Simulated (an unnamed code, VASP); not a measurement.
# SnSe2 in two plane-wave programs, part 2 of 2

One calculation is typed for both programs; each brings its own data sets. How far apart do they land? The structure shown comes from an earlier run, which isn't shown and may have moved the atoms alone.

VASP 6.6.1 and the unnamed code.

So far: Set-up; the unnamed code: elastic constants, PBEsol.

## Step 3: VASP: elastic constants, PBEsol

Level of this step: PBEsol; plane waves and PAW (Sn_d, Se) (VASP).

The same cell, functional and mesh now go to VASP, with its own data sets.

Lines of VASP's logs that name or quote its potential files are left out.

INCAR reads:

```
SYSTEM = SnSe2
PREC = Accurate
ENCUT = 500
EDIFF = 1E-08
NELM = 120
ISMEAR = 0
SIGMA = 0.01
LREAL = .FALSE.
ALGO = Normal
GGA = PS
NBANDS = 19
LORBIT = 11
LWAVE = .FALSE.
LCHARG = .FALSE.
ISIF = 3
IBRION = 6
NFREE = 2
POTIM = 0.015
NSW = 1
LASPH = .TRUE.
GGA_COMPAT = .FALSE.
EFERMI = MIDGAP
KPAR = 2
KBLOWUP = .FALSE.
```

POSCAR reads:

```
SnSe2
1.0
    3.8177681543      0.0000000000      0.0000000000
   -1.9088840771      3.3062842074      0.0000000000
    0.0000000000      0.0000000000      6.1575844868
Sn Se
1 2
Direct
    0.0000000000      0.0000000000      0.0000000000
    0.3333333333      0.6666666667      0.2577501987
    0.6666666667      0.3333333333      0.7422498013
```

KPOINTS reads:

```
Automatic mesh
0
Gamma
12 12 6
0 0 0
```

Potentials, in the order of the species: Sn_d and Se (PBE family, release 64).

Command:

```
$ mpirun -np 2 vasp_std
```

Numbers of over 12 decimals in the logs are rounded to 6 here.

What it wrote:

```text
[banner, memory and clock lines left out]
running    2 mpi-ranks, on    1 nodes
 distrk:  each k-point on    1 cores,    2 groups
 distr:  one band on    1 cores,    1 groups

 POSCAR found type information on POSCAR SnSe
 POSCAR found :  2 types and       3 ions
|                                                                             |
|               ----> ADVICE to this user running VASP <----                  |
|                                                                             |
|     You enforced a specific xc type in the INCAR file but a different       |
|     [... a line on the potential file left out ...]
|     I HOPE YOU KNOW WHAT YOU ARE DOING!                                     |
|                                                                             |

 LDA part: xc-table for (Slater+PW92), standard interpolation
 POSCAR, INCAR and KPOINTS ok, starting setup
 FFT: planning ... GRIDC
 FFT: planning ... GRID_SOFT
 FFT: planning ... GRID
 WAVECAR not read
 WARNING: random wavefunctions but no delay for mixing, default for NELMDL
 entering main loop
       N       E                     dE             d eps       ncg     rms          rms(c)
DAV:   1     0.199418285636E+03    0.19942E+03   -0.11970E+04  3821   0.150E+03
DAV:   2     0.925289497737E+01   -0.19017E+03   -0.18434E+03  4141   0.372E+02
DAV:   3    -0.124713910055E+02   -0.21724E+02   -0.21084E+02  4597   0.114E+02
DAV:   4    -0.132297878174E+02   -0.75840E+00   -0.75674E+00  4596   0.223E+01
DAV:   5    -0.132473400614E+02   -0.17552E-01   -0.17551E-01  5189   0.355E+00    0.493E+00
DAV:   6    -0.130112467810E+02    0.23609E+00   -0.47573E-01  5648   0.788E+00    0.313E+00
DAV:   7    -0.129856541154E+02    0.25593E-01   -0.14009E-01  4466   0.265E+00    0.901E-01
DAV:   8    -0.129837409908E+02    0.19131E-02   -0.10717E-02  4755   0.100E+00    0.255E-01
DAV:   9    -0.129837723359E+02   -0.31345E-04   -0.11413E-03  4163   0.255E-01    0.742E-02
DAV:  10    -0.129837736595E+02   -0.13236E-05   -0.94898E-05  4785   0.632E-02    0.283E-02
DAV:  11    -0.129837852047E+02   -0.11545E-04   -0.21673E-05  4022   0.264E-02    0.591E-03
DAV:  12    -0.129837853120E+02   -0.10729E-06   -0.12059E-06  5227   0.851E-03    0.468E-03
DAV:  13    -0.129837855757E+02   -0.26367E-06   -0.85304E-07  4040   0.562E-03    0.176E-03
DAV:  14    -0.129837856006E+02   -0.24915E-07   -0.37611E-08  4465   0.113E-03    0.796E-04
DAV:  15    -0.129837856027E+02   -0.21191E-08   -0.85804E-09  3296   0.656E-04
   1 F= -.12983786E+02 E0= -.12983786E+02  d E =0.000000E+00
[... from here on, the cycles between the ionic steps are left out ...]
   2 F= -.12978299E+02 E0= -.12978299E+02  d E =-.280596-164
  13 F= -.12981901E+02 E0= -.12981901E+02  d E =0.000000E+00
  14 F= -.12983198E+02 E0= -.12983198E+02  d E =0.000000E+00
  15 F= -.12983198E+02 E0= -.12983198E+02  d E =0.000000E+00
  16 F= -.12982108E+02 E0= -.12982108E+02  d E =0.000000E+00
  17 F= -.12982108E+02 E0= -.12982108E+02  d E =0.000000E+00
  18 F= -.12983409E+02 E0= -.12983409E+02  d E =0.000000E+00
  19 F= -.12983409E+02 E0= -.12983409E+02  d E =0.000000E+00
  20 F= -.12983063E+02 E0= -.12983063E+02  d E =0.000000E+00
 Finite differences progress:
  Degree of freedom:  10/ 10
  Displacement:        1/  2
  Total:              19/ 20
 bond charge predicted
       N       E                     dE             d eps       ncg     rms          rms(c)
DAV:   1    -0.129808684039E+02    0.21948E-02   -0.74816E-01  3821   0.363E+00    0.281E-01
DAV:   2    -0.129826620259E+02   -0.17936E-02   -0.25702E-02  4291   0.863E-01    0.592E-02
DAV:   3    -0.129826394804E+02    0.22546E-04   -0.83491E-04  4695   0.169E-01    0.405E-02
DAV:   4    -0.129826140338E+02    0.25447E-04   -0.49274E-05  4490   0.420E-02    0.191E-02
DAV:   5    -0.129826084963E+02    0.55374E-05   -0.25154E-05  4414   0.280E-02    0.744E-03
DAV:   6    -0.129826085781E+02   -0.81781E-07   -0.23908E-06  4739   0.103E-02    0.549E-03
DAV:   7    -0.129826085966E+02   -0.18475E-07   -0.72621E-07  4087   0.450E-03    0.143E-03
DAV:   8    -0.129826086602E+02   -0.63581E-07   -0.98209E-08  4375   0.174E-03    0.328E-04
DAV:   9    -0.129826086348E+02    0.25385E-07   -0.13443E-08  2959   0.722E-04    0.271E-04
DAV:  10    -0.129826086308E+02    0.39790E-08   -0.20352E-09  2098   0.392E-04
  21 F= -.12982609E+02 E0= -.12982609E+02  d E =0.000000E+00
 Finite differences progress:
  Degree of freedom:  10/ 10
  Displacement:        2/  2
  Total:              20/ 20
```

OUTCAR, selected parts (step 3):

```text
ion  position               nearest neighbor table
   1  0.000  0.000  0.000-   2 2.72   3 2.72   2 2.72   3 2.72   3 2.72   2 2.72
   2  0.333  0.667  0.258-   1 2.72   1 2.72   1 2.72
   3  0.667  0.333  0.742-   1 2.72   1 2.72   1 2.72

  LATTYP: Found a hexagonal cell.
 ALAT       =     3.8177681543
 C/A-ratio  =     1.6128754387

 Subroutine GETGRP returns: Found 12 space group operations
 (whereof 12 operations were pure point group operations)

The static configuration has the point symmetry D_3d.

 Found    100 irreducible k-points:

   k-points           NKPTS =    100   k-points in BZ     NKDIM =    100   number of bands    NBANDS=     19

   dimension x,y,z NGX =    28 NGY =   28 NGZ =   48
   dimension x,y,z NGXF=    56 NGYF=   56 NGZF=   96

   ENCUT  =  500.0 eV  36.75 Ry    6.06 a.u.   6.96  6.96 11.23*2*pi/ulx,y,z

   NELECT =      26.0000    total number of electrons

 k-points in reciprocal lattice and weights: Automatic mesh
   0.00000000  0.00000000  0.00000000       0.001
   0.08333333  0.00000000  0.00000000       0.007
   0.16666667  0.00000000  0.00000000       0.007
   0.25000000  0.00000000  0.00000000       0.007
   0.33333333  0.00000000  0.00000000       0.007
   0.41666667 -0.00000000  0.00000000       0.007
   0.50000000  0.00000000  0.00000000       0.003
   0.08333333  0.08333333  0.00000000       0.007
   0.16666667  0.08333333  0.00000000       0.014
[...]
18      12.0060      0.00000
    ...

 k-point     2 :       0.0833    0.0000    0.0000
  band No.  band energies     occupation
    ...
      9       2.5640      2.00000
     10       3.0940      2.00000
     11       3.2685      2.00000
     12       3.8577      2.00000
     13       3.9878      2.00000
     14       5.5596      0.00000
     15       7.3913      0.00000
     16       8.3412      0.00000
     17       8.7302      0.00000
     18      12.0632      0.00000
    ...

 k-point     3 :       0.1667    0.0000    0.0000
  band No.  band energies     occupation
    ...
      9       1.3899      2.00000
     10       2.4489      2.00000
     11       2.6104      2.00000
     12       3.9370      2.00000
     13       3.9494      2.00000
     14       6.1808      0.00000
     15       7.6148      0.00000
     16       8.6922      0.00000
     17       9.0123      0.00000
     18      11.1027      0.00000
    ...

 k-point     4 :       0.2500    0.0000    0.0000
  band No.  band energies     occupation
    ...
      9       0.4678      2.00000
     10       1.6481      2.00000
     11       2.1523      2.00000
     12       3.7395      2.00000
     13       3.9171      2.00000
     14       5.9026      0.00000
     15       7.7879      0.00000
     16       9.2247      0.00000
     17       9.4804      0.00000
     18      10.3904      0.00000
    ...

  Total        0.1267453      0.1267453      0.2531748      0.0000000      0.0000000      0.0000000
  in kB        2.6126563      2.6126563      5.2188044      0.0000000      0.0000000      0.0000000
  external PRESSURE =       3.4813723 kB  Pullay stress =       0.0000000 kB

  energy-cutoff  :      500.00
  volume of cell :       77.72
      direct lattice vectors                 reciprocal lattice vectors
     3.817768154  0.000000000  0.000000000     0.261933140  0.151227169  0.000000000
    -1.908884077  3.306284207  0.000000000     0.000000000  0.302454338  0.000000000
     0.000000000  0.000000000  6.157584487     0.000000000  0.000000000  0.162401345

 POSITION                                       TOTAL-FORCE (eV/Angst)
 -----------------------------------------------------------------------------------
      0.00000      0.00000      0.00000         0.000000     -0.000000     -0.112986
     -0.00000      2.20419      1.57212        -0.000000     -0.000000      0.142926
      1.90888      1.10209      4.57047        -0.000000      0.000000     -0.029939
 -----------------------------------------------------------------------------------
    total drift:                                0.000000     -0.000000     -0.000043

  FREE ENERGIE OF THE ION-ELECTRON SYSTEM (eV)
  ---------------------------------------------------
  free  energy   TOTEN  =       -12.9826086308 eV

  energy  without entropy=      -12.9826086308  energy(sigma->0) =      -12.98260863

  SYMMETRIZED ELASTIC MODULI (kBar)
 Direction    XX          YY          ZZ          XY          YZ          ZX
 --------------------------------------------------------------------------------
 XX        1163.7207    405.6586    466.8441      0.0000    -56.7312     -0.0000
 YY         405.6586   1163.7207    466.8441      0.0000     56.7312      0.0000
 ZZ         466.8441    466.8441   1079.9197      0.0000     -0.0000      0.0000
 XY           0.0000      0.0000      0.0000    379.0311      0.0000    -56.7311
 YZ         -56.7312     56.7312     -0.0000      0.0000    344.8726      0.0000
 ZX          -0.0000      0.0000      0.0000    -56.7311      0.0000    344.8725
 --------------------------------------------------------------------------------

 Eigenvectors and eigenvalues of the dynamical matrix
 ----------------------------------------------------

   1 f  =    7.334341 THz    46.083025 2PiTHz  244.647291 cm-1    30.332385 meV
             X         Y         Z           dx          dy          dz
      0.000000  0.000000  0.000000     0.000000    0.000000   -0.755518
     -0.000000  2.204189  1.587119     0.000000    0.000000    0.463245
      1.908884  1.102095  4.570466    -0.000000   -0.000000    0.463245

   2 f  =    5.400477 THz    33.932196 2PiTHz  180.140513 cm-1    22.334567 meV
             X         Y         Z           dx          dy          dz
      0.000000  0.000000  0.000000     0.000000    0.000000   -0.000000
     -0.000000  2.204189  1.587119     0.000000   -0.000000    0.707107
      1.908884  1.102095  4.570466    -0.000000   -0.000000   -0.707107

   3 f  =    4.336764 THz    27.248691 2PiTHz  144.658873 cm-1    17.935406 meV
             X         Y         Z           dx          dy          dz
      0.000000  0.000000  0.000000     0.440485    0.614688    0.000000
     -0.000000  2.204189  1.587119    -0.269499   -0.376080   -0.000000
      1.908884  1.102095  4.570466    -0.269499   -0.376080   -0.000000

   4 f  =    4.336764 THz    27.248691 2PiTHz  144.658873 cm-1    17.935406 meV
             X         Y         Z           dx          dy          dz
      0.000000  0.000000  0.000000     0.614688   -0.440485   -0.000000
     -0.000000  2.204189  1.587119    -0.376080    0.269499    0.000000
      1.908884  1.102095  4.570466    -0.376080    0.269499    0.000000

   5 f  =    3.561010 THz    22.374483 2PiTHz  118.782494 cm-1    14.727146 meV
             X         Y         Z           dx          dy          dz
      0.000000  0.000000  0.000000    -0.000000   -0.000000    0.000000
     -0.000000  2.204189  1.587119    -0.411880   -0.574765    0.000000
      1.908884  1.102095  4.570466     0.411880    0.574765    0.000000

   6 f  =    3.561010 THz    22.374483 2PiTHz  118.782494 cm-1    14.727146 meV
             X         Y         Z           dx          dy          dz
      0.000000  0.000000  0.000000     0.000000   -0.000000   -0.000000
     -0.000000  2.204189  1.587119    -0.574765    0.411880   -0.000000
      1.908884  1.102095  4.570466     0.574765   -0.411880   -0.000000

   7 f/i=    0.000470 THz     0.002953 2PiTHz    0.015678 cm-1     0.001944 meV
             X         Y         Z           dx          dy          dz
      0.000000  0.000000  0.000000    -0.000000    0.000000    0.655128
     -0.000000  2.204189  1.587119    -0.000000    0.000000    0.534232
      1.908884  1.102095  4.570466    -0.000000    0.000000    0.534232

   8 f/i=    0.004373 THz     0.027476 2PiTHz    0.145868 cm-1     0.018085 meV
             X         Y         Z           dx          dy          dz
      0.000000  0.000000  0.000000     0.481118   -0.443460    0.000000
     -0.000000  2.204189  1.587119     0.393185   -0.362409    0.000000
      1.908884  1.102095  4.570466     0.393185   -0.362409    0.000000

   9 f/i=    0.004373 THz     0.027476 2PiTHz    0.145868 cm-1     0.018085 meV
             X         Y         Z           dx          dy          dz
      0.000000  0.000000  0.000000    -0.443460   -0.481118    0.000000
     -0.000000  2.204189  1.587119    -0.362409   -0.393185    0.000000
      1.908884  1.102095  4.570466    -0.362409   -0.393185    0.000000

 ELASTIC MODULI CONTR FROM IONIC RELAXATION (kBar)
 Direction    XX          YY          ZZ          XY          YZ          ZX
 --------------------------------------------------------------------------------
 XX        -142.9800   -125.0446   -347.0464     -0.0000     49.2540      0.0000
 YY        -125.0446   -142.9800   -347.0464     -0.0000    -49.2540     -0.0000
 ZZ        -347.0464   -347.0464   -898.7327     -0.0000      0.0000     -0.0000
 XY          -0.0000     -0.0000     -0.0000     -8.9677     -0.0000     49.2540
 YZ          49.2540    -49.2540      0.0000     -0.0000   -270.5207     -0.0000
 ZX           0.0000     -0.0000     -0.0000     49.2540     -0.0000   -270.5204
 --------------------------------------------------------------------------------

 TOTAL ELASTIC MODULI (kBar)
 Direction    XX          YY          ZZ          XY          YZ          ZX
 --------------------------------------------------------------------------------
 XX        1020.7407    280.6140    119.7977      0.0000     -7.4772     -0.0000
 YY         280.6140   1020.7407    119.7977      0.0000      7.4772      0.0000
 ZZ         119.7977    119.7977    181.1870      0.0000      0.0000     -0.0000
 XY           0.0000      0.0000      0.0000    370.0634      0.0000     -7.4771
 YZ          -7.4772      7.4772      0.0000      0.0000     74.3519      0.0000
 ZX          -0.0000      0.0000     -0.0000     -7.4771      0.0000     74.3521
 --------------------------------------------------------------------------------

 total charge
# of ion       s       p       d       tot
------------------------------------------
    1        1.061   1.033  10.101  12.195
    2        1.487   2.293   0.028   3.809
    3        1.487   2.293   0.028   3.809
--------------------------------------------------
tot          4.035   5.619  10.157  19.812

[... 2 further parts left out ...]
```

Levels, forces or a CONTCAR printed for this step are those of its last displaced cell, not of the structure at rest.

## Step 4: Comparison

Known differences besides the potentials themselves: fixed occupations in the unnamed code, narrow Gaussian smearing in VASP; the data sets hold 46 valence electrons in the unnamed code (on its PAW soft_1 files) and 26 in VASP; the cutoff is 320 eV in the unnamed code and 500 eV in VASP; the unnamed code makes its cores anew for this functional, VASP keeps those of its PBE data sets; VASP takes each elastic constant from one size of strain, the unnamed code from those that its log lists; the unnamed code's log warns that its cutoff lies below the recommended one. Total energies have different zeros and are not compared.

Compared:

```csv
quantity,unnamed code,VASP,difference
C11 (GPa),101.7,102.1,-0.34 %
C22 (GPa),101.7,102.1,-0.34 %
C33 (GPa),17.9,18.1,-1.01 %
C12 (GPa),28.0,28.1,-0.16 %
C13 (GPa),11.8,12.0,-1.71 %
C23 (GPa),11.8,12.0,-1.71 %
C44 (GPa),7.4,7.4,-0.61 %
C55 (GPa),7.4,7.4,-0.61 %
C66 (GPa),36.9,37.0,-0.42 %
```

## Step 5: Results

```json
{"difference in C13 (elastic constants, PBEsol)": "-1.7 %"}
```

**Reading.** The difference in C13 is -1.7 % (elastic constants, PBEsol), within the 5 % picked in this series as the mark of a large difference. The data sets hold unlike numbers of valence electrons (46 in the unnamed code and 26 in VASP), so part of the differences may come from the potentials. VASP runs on this material, other cells and data sets included, that failed, so that no pair exists: elastic constants, PBEsol (crashed). How closely two codes agree says nothing of how well the functional describes the real material.

[Lines on the potential files, build, host, timing and source positions are cut from VASP's logs without a mark.]

[Logs are printed without paths, hosts, clocks, repeated set-up lines and the standing remarks that a program may print on its own settings, such as how far it seeks lower states.]

[Hosts, paths, dates, database ids (printed as entryN), source tags and the programs' standing remarks are cut or masked in the printed files.]

[VASP runs that did not converge can be left out without a line of their own.]
